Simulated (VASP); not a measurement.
## AlSiGeN: structure and properties in VASP

Aim: relax AlSiGeN, then compute properties on the relaxed cell. The steps: relaxing cell and atoms (PBEsol + D4), second relaxation, single point with fields (PBEsol + D4), band structure (PBEsol + D4), density of states (PBEsol + D4), bands along the symmetry lines (r2SCAN), vibrations at Γ (PBEsol + D4), optical spectrum (PBEsol + D4), elastic tensor by finite strains (PBEsol + D4) and total and projected DOS (PBEsol + D4), changed input. The cell is invented: it takes the structure of a Materials Project entry for AlSiCN (space group 156 there), with some of its atoms replaced by other elements, volume scaled by an estimate. It may not be a known or stable phase.

Main program and level: VASP 6.6.1; PBEsol with D4; plane waves and PAW (Ge_d, Si, Al, N), in the first sound run; inputs show where later runs differ.

### Step 1. The starting structure

Before any relaxation, the start is as follows. Symmetry: P3m1, No. 156, trigonal system. Conventional cell: a = 3.266 Å, b = 3.266 Å, c = 5.311 Å, α = 90.00°, β = 90.00°, γ = 120.00°. Nearest to Ge lie 3 Si at 1.98 Å and 1 Al at 2.12 Å. Nearest to Si lie 1 N at 1.91 Å and 3 Ge at 1.98 Å. Nearest to Al lie 3 N at 2.01 Å and 1 Ge at 2.12 Å. N has 1 Si at 1.91 Å and 3 Al at 2.01 Å nearest. It derives from AlSiCN. it takes the structure of a Materials Project entry for AlSiCN (space group 156 there), with some of its atoms replaced by other elements, volume scaled by an estimate. Farther neighbours and most contacts between anions are not listed.

Coordinates:

```xyz
4
Lattice="3.2664 0.0000 0.0000 -1.6332 2.8288 0.0000 0.0000 0.0000 5.3109" Properties=species:S:1:pos:R:3 pbc="T T T"
Ge    1.6332    0.9429    0.5768
Si    0.0000    0.0000    5.2967
Al    1.6332    0.9429    2.6935
N     0.0000    0.0000    3.3827
```

### Step 2. Relaxing cell and atoms (PBEsol + D4)

Properties are meant for the cell that this level of theory prefers, so cell and atoms are relaxed first (ISIF = 3) until forces and stress are small; EDIFFG sets the threshold. PBEsol restores the gradient expansion of exchange and is tuned for the cells of solids. A dispersion term adds the long-range attraction that semilocal functionals lack. D4 lets the coefficients depend on atomic charges too.

INCAR reads:

```
SYSTEM = AlSiGeN
PREC = Accurate
ENCUT = 520
EDIFF = 1E-06
NELM = 100
ISMEAR = 0
SIGMA = 0.05
LREAL = .FALSE.
ALGO = Normal
GGA = PS
IVDW = 13
LORBIT = 11
LWAVE = .FALSE.
LCHARG = .FALSE.
KPAR = 2
IBRION = 2
NSW = 60
ISIF = 3
EDIFFG = -0.01
```

POSCAR reads:

```
AlSiGeN
1.0
    3.2664390000      0.0000000000      0.0000000000
   -1.6332200000      2.8288190000      0.0000000000
    0.0000000000      0.0000000000      5.3109450000
Ge Si Al N
1 1 1 1
Direct
    0.6666666700      0.3333333300      0.1086050000
    0.0000000000      0.0000000000      0.9973100000
    0.6666666700      0.3333333300      0.5071610000
    0.0000000000      0.0000000000      0.6369240000
```

KPOINTS reads:

```
Automatic mesh
0
Gamma
8 8 4
0 0 0
```

Potentials, in the order of the species: Ge_d, Si, Al and N (PBE family, release 64).

Run with:

```
> mpirun -np 2 vasp_std
```

The runs that follow: second relaxation; single point with fields (PBEsol + D4); band structure (PBEsol + D4); density of states (PBEsol + D4); bands along the symmetry lines (r2SCAN); vibrations at Γ (PBEsol + D4); optical spectrum (PBEsol + D4); elastic tensor by finite strains (PBEsol + D4); total and projected DOS (PBEsol + D4), changed input.

Q: Predict the relaxed volume.

With PBEsol + D4, AlSiGeN relaxes to 15.27 Å³/atom in space group P3m1 (held by the symmetry of the run) and comes out as a metal. Not obtained: elastic tensor by finite strains (PBEsol + D4), because the run crashed. Band structure (PBEsol + D4): Of the bands kept, 3 cross the Fermi level on this path.

* relaxed volume: 15.27 Å³/atom
* relaxed conventional cell a, b, c: 3.494, 3.494, 5.780 Å; angles 90.0, 90.0, 120.0°
* band gap: none, a metal
* band gap (r2SCAN): none, a metal
* highest zone-centre mode: 707 cm⁻¹

Bands along the symmetry lines (r2SCAN): Of the bands kept, 3 cross the Fermi level on this path. Vibrations at Γ (PBEsol + D4): The highest mode in this list at Γ, 706.6 cm⁻¹, has its largest share on N (62 % of the kinetic energy). The other levels ran on the cell relaxed with PBEsol + D4, and without spin-orbit coupling unless named. Spin-orbit coupling is left out; it would split some degenerate bands. The k-sampling is coarse for a metal, so the Fermi level, pressures and the shape of the cell carry errors. Modes at Γ alone can't show that the crystal is stable at other wave vectors. No search among competing phases was made. All values are for a static lattice at zero temperature.

Measured cost of this study's runs, whether or not they are used above (VASP, AlSiGeN, 4 atoms, cutoff 520 eV), all on 2 MPI ranks of Intel Xeon 6975P-C (Granite Rapids), shared host:

| run | level | k-mesh | wall time |
| --- | --- | --- | --- |
| cell relaxation | PBEsol+D4 | 8×8×4 | 48 s |
| cell relaxation | PBEsol+D4 | 7×7×4 | 23 s |
| SCF | PBEsol+D4 | 7×7×4 | 8.6 s |
| SCF and bands | PBEsol+D4 | 7×7×4 | 24 s |
| SCF and DOS | PBEsol+D4 | 11×11×6 | 20 s |
| SCF and bands | r2SCAN | 7×7×4 | 85 s |
| finite displacements | PBEsol+D4 | 7×7×4 | 2.5 min |
| SCF and optical response | PBEsol+D4 | 11×11×6 | 42 s |
| SCF and DOS (altered settings) | PBEsol+D4 | 11×11×6 | 19 s |

[Lines on the potential files, build, host, timing and source positions are cut from VASP's logs without a mark.]

[Logs are printed without paths, hosts, clocks, repeated set-up lines and the standing remarks that a program may print on its own settings, such as how far it seeks lower states.]

[Hosts, paths, dates, database ids (printed as entryN), source tags and the programs' standing remarks are cut or masked in the printed files.]

[A measured line is paired with the nearest computed mode of its activity, which favours agreement.]

[In band tables of VASP the shares of atoms and orbitals are scaled to a sum of 1 inside the atoms' spheres.]
